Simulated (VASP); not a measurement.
A run of VASP 6.6.1:

Contents of INCAR:

```
SYSTEM = MgRh
PREC = Accurate
ENCUT = 600
EDIFF = 1E-6
ISMEAR = 0
SIGMA = 0.1
LREAL = .FALSE.
LASPH = .TRUE.
NELM = 60
ALGO = Fast
ISIF = 3
LWAVE = .FALSE.
LCHARG = .FALSE.
GGA = PE
IBRION = 2
NSW = 100
EDIFFG = -0.01
```

The input KPOINTS:

```
regular mesh
0
G
  18 18 18
  0 0 0
```

The input POSCAR:

```
MgRh
1.0
    3.0868508800      0.0000000000      0.0000000000
    0.0000000000      3.0868508800      0.0000000000
    0.0000000000      0.0000000000      3.0868508800
Mg Rh
1 1
Direct
    0.0000000000      0.0000000000      0.0000000000
    0.5000000000      0.5000000000      0.5000000000
```

Potentials or basis: VASP PAW PBE potentials, release 64 (Mg, Rh_pv).

Command:

```sh
$ cat potpaw_PBE.64/Mg/POTCAR potpaw_PBE.64/Rh_pv/POTCAR > POTCAR
$ mpirun -np 1 vasp_std > vasp.out
```

Hardware: 1 thread of Intel(R) Xeon(R) Platinum 8259CL CPU @ 2.50GHz (Skylake/Cascade Lake), with other jobs on the host.

Q: Estimate the wall time of this run.

A: Run time: 4.4 min on 1 thread of Intel(R) Xeon(R) Platinum 8259CL CPU @ 2.50GHz (Skylake/Cascade Lake), with other jobs on the host, peak memory 0.26 GiB. Counts: scf iterations 36, k points 220, ion steps 4.
